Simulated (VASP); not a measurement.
# SrMg (Pm-3m) in VASP: a series of runs, part 2 of 2

VASP 6.6.1.

## (5) Single point, PBEsol

This run uses another cell than the first one, of 37.89 Å³/atom.

The input, INCAR:

```
SYSTEM = SrMg
PREC = Accurate
ENCUT = 520
EDIFF = 1E-6
ISMEAR = -1
SIGMA = 0.1
LREAL = .False.
LASPH = .True.
NELM = 60
ALGO = Normal
ISIF = 2
LWAVE = .False.
LCHARG = .False.
GGA = PS
NBANDS = 13
```

The input, KPOINTS:

```
Automatic mesh
0
Gamma
  7 7 7
  0 0 0
```

The input, POSCAR:

```
SrMg
1.0
    4.2318091065      0.0000000000      0.0000000000
    0.0000000000      4.2318091065      0.0000000000
    0.0000000000      0.0000000000      4.2318091065
Sr Mg
1 1
Direct
    0.5000000000      0.5000000000      0.5000000000
    0.0000000000      0.0000000000      0.0000000000
```

Potentials or basis: VASP PAW PBE potentials, release 64 (Sr_sv, Mg).

Started as:

```sh
cat potpaw_PBE.64/Sr_sv/POTCAR potpaw_PBE.64/Mg/POTCAR > POTCAR
mpirun -np 1 vasp_std > vasp.out
```

OUTCAR:

```text
SYSTEM = SrMg
   PREC = Accurate
   ENCUT = 520
   EDIFF = 1E-6
   ISMEAR = -1
   LREAL = .False.
   LASPH = .True.
   NELM = 60
   ISIF = 2
   GGA = PS

 ion  position               nearest neighbor table
   1  0.500  0.500  0.500-   2 3.66   2 3.66   2 3.66   2 3.66   2 3.66   2 3.66   2 3.66   2 3.66

   2  0.000  0.000  0.000-   1 3.66   1 3.66   1 3.66   1 3.66   1 3.66   1 3.66   1 3.66   1 3.66

  LATTYP: Found a simple cubic cell.
 ALAT       =     4.2318091065

[... 501 lines left out ...]

------------------------ aborting loop because EDIFF is reached ----------------------------------------

  FORCE on cell =-STRESS in cart. coord.  units (eV):
  Direction    XX          YY          ZZ          XY          YZ          ZX
  --------------------------------------------------------------------------------------
  -------------------------------------------------------------------------------------
  Total       -0.5893736     -0.5893736     -0.5893736      0.0000000      0.0000000      0.0000000
  in kB      -12.4601436    -12.4601436    -12.4601436      0.0000000      0.0000000      0.0000000
  external PRESSURE =     -12.4601436 kB  Pullay stress =       0.0000000 kB

 VOLUME and BASIS-vectors are now :
 -----------------------------------------------------------------------------
  energy-cutoff  :      520.00
  volume of cell :       75.78
      direct lattice vectors                 reciprocal lattice vectors
     4.231809107  0.000000000  0.000000000     0.236305555  0.000000000  0.000000000
     0.000000000  4.231809107  0.000000000     0.000000000  0.236305555  0.000000000
     0.000000000  0.000000000  4.231809107     0.000000000  0.000000000  0.236305555

 POSITION                                       TOTAL-FORCE (eV/Angst)
 -----------------------------------------------------------------------------------
      2.11590      2.11590      2.11590         0.000000      0.000000      0.000000
      0.00000      0.00000      0.00000         0.000000      0.000000      0.000000
 -----------------------------------------------------------------------------------
    total drift:                                0.000000     -0.000000     -0.000000

  FREE ENERGIE OF THE ION-ELECTRON SYSTEM (eV)
  ---------------------------------------------------
  free  energy   TOTEN  =        -3.6865972550 eV

  energy  without entropy=       -3.6263738797  energy(sigma->0) =       -3.65648557
```

OSZICAR:

```text
N       E                     dE             d eps       ncg     rms          rms(c)
DAV:   1     0.430001215679E+02    0.43000E+02   -0.53788E+03   528   0.742E+02
DAV:   2    -0.566438576895E+00   -0.43567E+02   -0.42477E+02   651   0.154E+02
DAV:   3    -0.361373841616E+01   -0.30473E+01   -0.30267E+01   907   0.303E+01
DAV:   4    -0.370673490286E+01   -0.92996E-01   -0.92939E-01   656   0.449E+00
DAV:   5    -0.370938730524E+01   -0.26524E-02   -0.26523E-02   791   0.598E-01    0.149E+01
DAV:   6    -0.369381904087E+01    0.15568E-01   -0.18930E-02   615   0.111E+00    0.818E+00
DAV:   7    -0.368704090434E+01    0.67781E-02   -0.27329E-02   605   0.135E+00    0.405E-01
DAV:   8    -0.368657424705E+01    0.46666E-03   -0.23453E-03   820   0.295E-01    0.124E-01
DAV:   9    -0.368659095388E+01   -0.16707E-04   -0.41231E-05   680   0.476E-02    0.242E-02
DAV:  10    -0.368659743362E+01   -0.64797E-05   -0.11852E-05   827   0.198E-02    0.180E-02
DAV:  11    -0.368659725500E+01    0.17862E-06   -0.21503E-07   410   0.385E-03
   1 F= -.36865973E+01 E0= -.36564856E+01  d E =-.602234E-01
```

stdout:

```text
POSCAR found type information on POSCAR SrMg
 POSCAR found :  2 types and       2 ions
 scaLAPACK will be used
 -----------------------------------------------------------------------------
|                                                                             |
|                                                                             |
|     You enforced a specific xc type in the INCAR file but a different       |
|     I HOPE YOU KNOW WHAT YOU ARE DOING!                                     |
|                                                                             |
 -----------------------------------------------------------------------------

 LDA part: xc-table for (Slater+PW92), standard interpolation
 POSCAR, INCAR and KPOINTS ok, starting setup
 FFT: planning ... GRIDC
 FFT: planning ... GRID_SOFT
 FFT: planning ... GRID
 WAVECAR not read
 entering main loop
```

Run time: 20 s. Hardware: 1 thread of Intel Xeon 8259CL, shared host; peak memory 0.18 GiB.

Results:

| Quantity | Value |
| --- | --- |
| Free energy | -3.6866 eV |
| Pressure | -1.2 GPa |
| Band gap on the k mesh | zero (bands 6 and 7 overlap by 1.26 eV) |

Caveat: the PAW data sets were made with another functional, which shifts forces and pressure a little.

## (6) Single point, PBEsol

This run uses another cell than the first one, of 39.00 Å³/atom.

The input, INCAR:

```
  ALGO = Normal
  EDIFF = 1E-6
  ENCUT = 520
  GGA = PS
  ISIF = 2
  ISMEAR = -1
  LASPH = True
  LCHARG = False
  LREAL = False
  LWAVE = False
  NBANDS = 13
  NELM = 80
  PREC = Accurate
  SIGMA = 0.1
```

The input, KPOINTS:

```
k-points
0
Gamma
  7 7 7
```

The input, POSCAR:

```
SrMg
1.0
    4.2725020750      0.0000000000      0.0000000000
    0.0000000000      4.2725020750      0.0000000000
    0.0000000000      0.0000000000      4.2725020750
Sr Mg
1 1
Direct
    0.5000000000      0.5000000000      0.5000000000
    0.0000000000      0.0000000000      0.0000000000
```

Potentials or basis: VASP PAW PBE potentials, release 64 (Sr_sv, Mg).

Started as:

```sh
cat potpaw_PBE.64/Sr_sv/POTCAR potpaw_PBE.64/Mg/POTCAR > POTCAR
mpirun -np 1 vasp_std > vasp.out
```

Run time: 22 s. Hardware: 1 thread of Intel Xeon 8259CL, shared host; peak memory 0.19 GiB.

Results (log left out):

```
Free energy            : -3.6664 eV
Pressure               : -1.7 GPa
Band gap on the k mesh : zero (bands 6 and 7 overlap by 1.25 eV)
```

Levels at points of the mesh, in eV from the Fermi level:
```tsv
k point	band 3	band 4	band 5	band 6	band 7	band 8	band 9	band 10
(0.00, 0.00, 0.00)	-17.97	-17.97	-4.60	0.94	0.94	3.51	3.51	3.51
```

Caveat: the PAW data sets were made with another functional, which shifts forces and pressure a little.

## (7) The runs side by side

```csv
cell,gap on the mesh (eV),pressure (GPa)
"a = 4.105 Å, 2 atoms",none,0.5
"a = 4.148 Å, 2 atoms",none,-0.1
"a = 4.190 Å, 2 atoms",none,-0.7
"a = 4.232 Å, 2 atoms",none,-1.2
"a = 4.273 Å, 2 atoms",none,-1.7
```

Alike in all rows: task single point; level PBEsol; potentials or basis VASP PAW PBE potentials, release 64 (Sr_sv, Mg); no spin polarisation; k mesh 7 × 7 × 7; cutoff (eV) 520; smearing fermi-dirac 0.1 eV.

Caveats: the PAW data sets were made with another functional, which shifts forces and pressure a little.

Absolute energies hang on the potentials; compare differences alone.
